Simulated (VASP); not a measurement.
# NbZn3 in VASP: a series of runs

Runs on NbZn3. Level: PBEsol. Tasks: electric field gradients.

Everything below comes from runs of VASP 6.6.1. Logs are shortened: lines on timing, memory, paths and dates and some standing lists are left out, and cuts for length are marked.

## (1) The cell of the first run

It takes space group P4/mmm (No. 123, tetragonal). Conventional cell: a = 3.934 Å, b = 3.934 Å, c = 3.973 Å, α = 90.00°, β = 90.00°, γ = 90.00°. Within 3.7 Å of Nb (site symmetry 4/mmm) lie 12 Zn at 2.78 to 2.80 Å. Zn (site symmetry mmm) has 8 Zn at 2.78 to 2.80 Å and 4 Nb at 2.80 Å within 3.7 Å. Zn (site symmetry 4/mmm) has 4 Nb at 2.78 Å and 8 Zn at 2.80 Å within 3.7 Å.

## (2) Electric field gradients, PBEsol (zz strain of +1 %)

INCAR reads:

```
PREC     = Accurate       # precision mode
ENCUT    = 520            # plane-wave cutoff, eV
EDIFF    = 1E-8           # SCF threshold, eV
ISMEAR   = -1             # smearing method
SIGMA    = 0.05           # smearing width, eV
LREAL    = False          # projectors in reciprocal space
LASPH    = True           # aspherical terms in the spheres
NELM     = 80             # most SCF steps
ALGO     = Normal         # electronic algorithm
ISIF     = 2              # what is computed and relaxed
LWAVE    = False          # write WAVECAR
LCHARG   = False          # write CHGCAR
GGA      = PS             # functional
LEFG     = True         
NBANDS   = 32             # bands
```

KPOINTS reads:

```
regular mesh
0
Gamma
  10 10 10
```

POSCAR reads:

```
NbZn3
1.0
    3.9340000000      0.0000000000      0.0000000000
    0.0000000000      3.9340000000      0.0000000000
    0.0000000000      0.0000000000      3.9733400000
Nb Zn
1 3
Direct
    0.0000000000      0.0000000000      0.0000000000
    0.0000000000      0.5000000000      0.5000000000
    0.5000000000      0.0000000000      0.5000000000
    0.5000000000      0.5000000000      0.0000000000
```

Potentials or basis: VASP PAW PBE potentials, release 64 (Nb_sv, Zn).

Started as:

```console
> cat potpaw_PBE.64/Nb_sv/POTCAR potpaw_PBE.64/Zn/POTCAR > POTCAR
> mpirun -np 1 vasp_std > vasp.out
```

OUTCAR:

```text
PREC = Accurate
   ENCUT = 520
   EDIFF = 1E-8
   ISMEAR = -1
   LREAL = False
   LASPH = True
   NELM = 80
   ISIF = 2
   GGA = PS

 ion  position               nearest neighbor table
   1  0.000  0.000  0.000-   4 2.78   4 2.78   4 2.78   4 2.78   3 2.80   2 2.80   3 2.80   2 2.80
                             3 2.80   2 2.80   3 2.80   2 2.80
   2  0.000  0.500  0.500-   3 2.78   3 2.78   3 2.78   3 2.78   4 2.80   1 2.80   1 2.80   1 2.80
                             4 2.80   4 2.80   4 2.80   1 2.80
   3  0.500  0.000  0.500-   2 2.78   2 2.78   2 2.78   2 2.78   4 2.80   1 2.80   4 2.80   4 2.80
                             1 2.80   4 2.80   1 2.80   1 2.80
   4  0.500  0.500  0.000-   1 2.78   1 2.78   1 2.78   1 2.78   3 2.80   2 2.80   3 2.80   3 2.80
                             3 2.80   2 2.80   2 2.80   2 2.80

  LATTYP: Found a simple tetragonal cell.
 ALAT       =     3.9340000000
 C/A-ratio  =     1.0100000000

  Lattice vectors:

 A1 = (   3.9340000000,   0.0000000000,   0.0000000000)
 A2 = (   0.0000000000,   3.9340000000,   0.0000000000)
 A3 = (   0.0000000000,   0.0000000000,   3.9733400000)

Analysis of symmetry for initial positions (statically):
=====================================================================
 Subroutine PRICEL returns:
 Original cell was already a primitive cell.

 Routine SETGRP: Setting up the symmetry group for a
 simple tetragonal supercell.

 Subroutine GETGRP returns: Found 16 space group operations
 (whereof 16 operations were pure point group operations)
 out of a pool of 16 trial point group operations.

The static configuration has the point symmetry D_4h.

Analysis of symmetry for dynamics (positions and initial velocities):
=====================================================================
 Subroutine PRICEL returns:
 Original cell was already a primitive cell.

 Routine SETGRP: Setting up the symmetry group for a
 simple tetragonal supercell.

 Subroutine GETGRP returns: Found 16 space group operations
 (whereof 16 operations were pure point group operations)
 out of a pool of 16 trial point group operations.

The dynamic configuration has the point symmetry D_4h.

 Subroutine INISYM returns: Found 16 space group operations
 (whereof 16 operations are pure point group operations),
 and found     1 'primitive' translations

----------------------------------------------------------------------------------------

[... 147 lines left out ...]
 cond. band min:       5.0685423906   @ k =   0.3000   0.1000   0.3000
 fundamental gap:      0.0270684625
 Fermi energy:         5.0419517804

 k-point     1 :       0.0000    0.0000    0.0000
  band No.  band energies     occupation
      1     -49.5249      2.00000
      2     -25.6168      2.00000
      3     -25.6048      2.00000
      4     -25.6048      2.00000
      5      -4.0964      2.00000
      6      -2.4526      2.00000
[... 829 lines left out ...]
     31      12.4379      0.00000
     32      13.4450      0.00000

 [... further k-points ...]

------------------------ aborting loop because EDIFF is reached ----------------------------------------

  FORCE on cell =-STRESS in cart. coord.  units (eV):
  Direction    XX          YY          ZZ          XY          YZ          ZX
  --------------------------------------------------------------------------------------
  -------------------------------------------------------------------------------------
  Total       -2.2631263     -2.2631263     -2.6820575      0.0000000      0.0000000      0.0000000
  in kB      -58.9650853    -58.9650853    -69.8802128      0.0000000      0.0000000      0.0000000
  external PRESSURE =     -62.6034611 kB  Pullay stress =       0.0000000 kB

 VOLUME and BASIS-vectors are now :
 -----------------------------------------------------------------------------
  energy-cutoff  :      520.00
  volume of cell :       61.49
      direct lattice vectors                 reciprocal lattice vectors
     3.934000000  0.000000000  0.000000000     0.254194204  0.000000000  0.000000000
     0.000000000  3.934000000  0.000000000     0.000000000  0.254194204  0.000000000
     0.000000000  0.000000000  3.973340000     0.000000000  0.000000000  0.251677430

 POSITION                                       TOTAL-FORCE (eV/Angst)
 -----------------------------------------------------------------------------------
      0.00000      0.00000      0.00000         0.000000      0.000000      0.000000
      0.00000      1.96700      1.98667         0.000000      0.000000      0.000000
      1.96700      0.00000      1.98667         0.000000      0.000000      0.000000
      1.96700      1.96700      0.00000         0.000000      0.000000      0.000000
 -----------------------------------------------------------------------------------
    total drift:                                0.000000      0.000000     -0.000000

  FREE ENERGIE OF THE ION-ELECTRON SYSTEM (eV)
  ---------------------------------------------------
  free  energy   TOTEN  =       -16.3502991740 eV

  energy  without entropy=      -16.3410360538  energy(sigma->0) =      -16.34566761

 Electric field gradients (V/A^2)
---------------------------------------------------------------------
 ion       V_xx      V_yy      V_zz      V_xy      V_xz      V_yz
---------------------------------------------------------------------
   1      -2.726    -2.726     5.451    -0.000     0.000    -0.000
   2      60.737   -30.207   -30.530     0.000     0.000     0.000
   3     -30.207    60.737   -30.530     0.000    -0.000    -0.000
   4     -30.631   -30.631    61.262     0.000     0.000    -0.000
---------------------------------------------------------------------

 Electric field gradients after diagonalization (V/A^2)
 (convention: |V_zz| > |V_xx| > |V_yy|)
----------------------------------------------------------------------
 ion       V_xx      V_yy      V_zz     asymmetry (V_yy - V_xx)/ V_zz
----------------------------------------------------------------------
   1      -2.726    -2.726     5.451       0.000
   2     -30.530   -30.207    60.737       0.005
   3     -30.530   -30.207    60.737       0.005
   4     -30.631   -30.631    61.262       0.000
----------------------------------------------------------------------

           NMR quadrupolar parameters

 Cq : quadrupolar parameter    Cq=e*Q*V_zz/h
 eta: asymmetry parameters     (V_yy - V_xx)/ V_zz
 Q  : nuclear electric quadrupole moment in mb (millibarn)
----------------------------------------------------------------------
 ion       Cq(MHz)       eta       Q (mb)
----------------------------------------------------------------------
   1       0.013       0.000       1.000
   2       0.147       0.005       1.000
   3       0.147       0.005       1.000
   4       0.148       0.000       1.000
----------------------------------------------------------------------
```

OSZICAR:

```text
N       E                     dE             d eps       ncg     rms          rms(c)
DAV:   1     0.415552785787E+03    0.41555E+03   -0.23614E+04  8120   0.225E+03
DAV:   2     0.189317128857E+02   -0.39662E+03   -0.38195E+03  8128   0.501E+02
DAV:   3    -0.158953722521E+02   -0.34827E+02   -0.33742E+02  9968   0.153E+02
DAV:   4    -0.174892536487E+02   -0.15939E+01   -0.15826E+01 11688   0.273E+01
DAV:   5    -0.175268949954E+02   -0.37641E-01   -0.37605E-01 10976   0.372E+00    0.860E+00
DAV:   6    -0.164388125902E+02    0.10881E+01   -0.39239E+00 11104   0.289E+01    0.457E+00
DAV:   7    -0.163763998037E+02    0.62413E-01   -0.34938E-01  9576   0.524E+00    0.192E+00
DAV:   8    -0.163535290557E+02    0.22871E-01   -0.41507E-02 10408   0.248E+00    0.830E-01
DAV:   9    -0.163503614293E+02    0.31676E-02   -0.16625E-02 10352   0.162E+00    0.261E-01
DAV:  10    -0.163504056708E+02   -0.44241E-04   -0.26315E-03 11240   0.825E-01    0.996E-02
DAV:  11    -0.163503129382E+02    0.92733E-04   -0.26926E-04 10632   0.462E-01    0.439E-02
DAV:  12    -0.163503004754E+02    0.12463E-04   -0.13003E-04 12848   0.128E-01    0.700E-03
DAV:  13    -0.163502994474E+02    0.10280E-05   -0.12381E-05  9688   0.588E-02    0.312E-03
DAV:  14    -0.163502992166E+02    0.23081E-06   -0.20625E-06 11880   0.201E-02    0.218E-03
DAV:  15    -0.163502992318E+02   -0.15244E-07   -0.21977E-07 10160   0.161E-02    0.802E-04
DAV:  16    -0.163502991973E+02    0.34489E-07   -0.39074E-08  7824   0.184E-03    0.185E-04
DAV:  17    -0.163502991716E+02    0.25689E-07   -0.63551E-09  4768   0.240E-03    0.277E-04
DAV:  18    -0.163502991740E+02   -0.23947E-08   -0.23524E-09  4768   0.182E-03
   1 F= -.16350299E+02 E0= -.16345668E+02  d E =-.926312E-02
```

Wall time 3.7 min (1 thread of Intel Xeon Platinum 8375C at 2.90GHz (Ice Lake), shared host); peak memory 0.33 GiB.

Results:

```
Free energy                             : -16.3503 eV
Pressure                                : -6.3 GPa
Band gap on the k mesh                  : zero (an odd number of electrons rules out a gap without spin polarisation)
Largest electric field gradient by atom : Nb +5.5; Zn +60.7, +61.3 (each value once) V/Å²
```

Electric field gradients, principal values (V/Å²):
| atom | least | middle | greatest (by size) |
| --- | --- | --- | --- |
| 1 Nb | -2.726 | -2.726 | 5.451 |
| 2 Zn | -30.207 | -30.530 | 60.737 |
| 3 Zn | -30.207 | -30.530 | 60.737 |
| 4 Zn | -30.631 | -30.631 | 61.262 |

Caveat: the cell differs from its parent crystal (zz strain of +1 %); the cell stands under tension; without QUAD_EFG the Cq values of the log hold for a quadrupole moment of 1 mb, not for the nuclei; the PAW data sets were made with another functional, which shifts forces and pressure a little.

## (3) Electric field gradients, PBEsol (zz strain of +1 %)

INCAR reads:

```
SYSTEM = NbZn3
PREC = Accurate
ENCUT = 520
EDIFF = 1E-8
ISMEAR = -1
SIGMA = 0.05
LREAL = .False.
LASPH = .True.
NELM = 60
ALGO = Normal
ISIF = 2
LWAVE = .False.
LCHARG = .False.
GGA = PS
LEFG = .True.
NBANDS = 32
```

KPOINTS reads:

```
Automatic mesh
0
Gamma
  10 10 10
  0 0 0
```

POSCAR is that of step 2.

Potentials or basis: VASP PAW PBE potentials, release 64 (Nb_sv, Zn).

Started as:

```console
> cat potpaw_PBE.64/Nb_sv/POTCAR potpaw_PBE.64/Zn/POTCAR > POTCAR
> mpirun -np 1 vasp_std > vasp.out
```

OUTCAR:

```text
SYSTEM = NbZn3
   PREC = Accurate
   ENCUT = 520
   EDIFF = 1E-8
   ISMEAR = -1
   LREAL = .False.
   LASPH = .True.
   NELM = 60
   ISIF = 2
   GGA = PS

 ion  position               nearest neighbor table
   1  0.000  0.000  0.000-   4 2.78   4 2.78   4 2.78   4 2.78   3 2.80   2 2.80   3 2.80   2 2.80
                             3 2.80   2 2.80   3 2.80   2 2.80
   2  0.000  0.500  0.500-   3 2.78   3 2.78   3 2.78   3 2.78   4 2.80   1 2.80   1 2.80   1 2.80
                             4 2.80   4 2.80   4 2.80   1 2.80
   3  0.500  0.000  0.500-   2 2.78   2 2.78   2 2.78   2 2.78   4 2.80   1 2.80   4 2.80   4 2.80
                             1 2.80   4 2.80   1 2.80   1 2.80
   4  0.500  0.500  0.000-   1 2.78   1 2.78   1 2.78   1 2.78   3 2.80   2 2.80   3 2.80   3 2.80
                             3 2.80   2 2.80   2 2.80   2 2.80

  LATTYP: Found a simple tetragonal cell.
 ALAT       =     3.9340000000
 C/A-ratio  =     1.0100000000

  Lattice vectors:

 A1 = (   3.9340000000,   0.0000000000,   0.0000000000)
 A2 = (   0.0000000000,   3.9340000000,   0.0000000000)
 A3 = (   0.0000000000,   0.0000000000,   3.9733400000)

[... 1049 lines left out ...]
      0.00000      1.96700      1.98667         0.000000      0.000000      0.000000
      1.96700      0.00000      1.98667         0.000000      0.000000      0.000000
      1.96700      1.96700      0.00000         0.000000      0.000000      0.000000
 -----------------------------------------------------------------------------------
    total drift:                                0.000000      0.000000     -0.000000

  FREE ENERGIE OF THE ION-ELECTRON SYSTEM (eV)
  ---------------------------------------------------
  free  energy   TOTEN  =       -16.3502991740 eV

  energy  without entropy=      -16.3410360538  energy(sigma->0) =      -16.34566761

 Electric field gradients (V/A^2)
---------------------------------------------------------------------
 ion       V_xx      V_yy      V_zz      V_xy      V_xz      V_yz
---------------------------------------------------------------------
   1      -2.726    -2.726     5.451    -0.000     0.000    -0.000
   2      60.737   -30.207   -30.530     0.000     0.000     0.000
   3     -30.207    60.737   -30.530     0.000    -0.000    -0.000
   4     -30.631   -30.631    61.262     0.000     0.000    -0.000
---------------------------------------------------------------------

 Electric field gradients after diagonalization (V/A^2)
 (convention: |V_zz| > |V_xx| > |V_yy|)
----------------------------------------------------------------------
 ion       V_xx      V_yy      V_zz     asymmetry (V_yy - V_xx)/ V_zz
----------------------------------------------------------------------
   1      -2.726    -2.726     5.451       0.000
   2     -30.530   -30.207    60.737       0.005
   3     -30.530   -30.207    60.737       0.005
   4     -30.631   -30.631    61.262       0.000
----------------------------------------------------------------------

           NMR quadrupolar parameters

 Cq : quadrupolar parameter    Cq=e*Q*V_zz/h
 eta: asymmetry parameters     (V_yy - V_xx)/ V_zz
 Q  : nuclear electric quadrupole moment in mb (millibarn)
----------------------------------------------------------------------
 ion       Cq(MHz)       eta       Q (mb)
----------------------------------------------------------------------
   1       0.013       0.000       1.000
   2       0.147       0.005       1.000
   3       0.147       0.005       1.000
   4       0.148       0.000       1.000
----------------------------------------------------------------------
```

OSZICAR:

```text
N       E                     dE             d eps       ncg     rms          rms(c)
DAV:   1     0.415552785787E+03    0.41555E+03   -0.23614E+04  8120   0.225E+03
DAV:   2     0.189317128857E+02   -0.39662E+03   -0.38195E+03  8128   0.501E+02
DAV:   3    -0.158953722521E+02   -0.34827E+02   -0.33742E+02  9968   0.153E+02
DAV:   4    -0.174892536487E+02   -0.15939E+01   -0.15826E+01 11688   0.273E+01
DAV:   5    -0.175268949954E+02   -0.37641E-01   -0.37605E-01 10976   0.372E+00    0.860E+00
DAV:   6    -0.164388125902E+02    0.10881E+01   -0.39239E+00 11104   0.289E+01    0.457E+00
DAV:   7    -0.163763998037E+02    0.62413E-01   -0.34938E-01  9576   0.524E+00    0.192E+00
DAV:   8    -0.163535290557E+02    0.22871E-01   -0.41507E-02 10408   0.248E+00    0.830E-01
DAV:   9    -0.163503614293E+02    0.31676E-02   -0.16625E-02 10352   0.162E+00    0.261E-01
DAV:  10    -0.163504056708E+02   -0.44241E-04   -0.26315E-03 11240   0.825E-01    0.996E-02
DAV:  11    -0.163503129382E+02    0.92733E-04   -0.26926E-04 10632   0.462E-01    0.439E-02
DAV:  12    -0.163503004754E+02    0.12463E-04   -0.13003E-04 12848   0.128E-01    0.700E-03
DAV:  13    -0.163502994474E+02    0.10280E-05   -0.12381E-05  9688   0.588E-02    0.312E-03
DAV:  14    -0.163502992166E+02    0.23081E-06   -0.20625E-06 11880   0.201E-02    0.218E-03
DAV:  15    -0.163502992318E+02   -0.15244E-07   -0.21977E-07 10160   0.161E-02    0.802E-04
DAV:  16    -0.163502991973E+02    0.34489E-07   -0.39074E-08  7824   0.184E-03    0.185E-04
DAV:  17    -0.163502991716E+02    0.25689E-07   -0.63551E-09  4768   0.240E-03    0.277E-04
DAV:  18    -0.163502991740E+02   -0.23947E-08   -0.23524E-09  4768   0.182E-03
   1 F= -.16350299E+02 E0= -.16345668E+02  d E =-.926312E-02
```

Run time: 3.7 min. Hardware: 1 thread of Intel Xeon Platinum 8375C at 2.90GHz (Ice Lake), shared host; peak memory 0.33 GiB.

Results:

| Item | Value |
| --- | --- |
| Free energy | -16.3503 eV |
| Pressure | -6.3 GPa |
| Band gap on the k mesh | zero (an odd number of electrons rules out a gap without spin polarisation) |
| Largest electric field gradient by atom | Nb +5.5; Zn +60.7, +61.3 (each value once) V/Å² |

Electric field gradients, principal values (V/Å²):
| atom | least | middle | greatest (by size) |
| --- | --- | --- | --- |
| 1 Nb | -2.726 | -2.726 | 5.451 |
| 2 Zn | -30.207 | -30.530 | 60.737 |
| 3 Zn | -30.207 | -30.530 | 60.737 |
| 4 Zn | -30.631 | -30.631 | 61.262 |

Caveat: the cell differs from its parent crystal (zz strain of +1 %); the cell stands under tension; without QUAD_EFG the Cq values of the log hold for a quadrupole moment of 1 mb, not for the nuclei; the PAW data sets were made with another functional, which shifts forces and pressure a little.

[end of part 1 of 2]
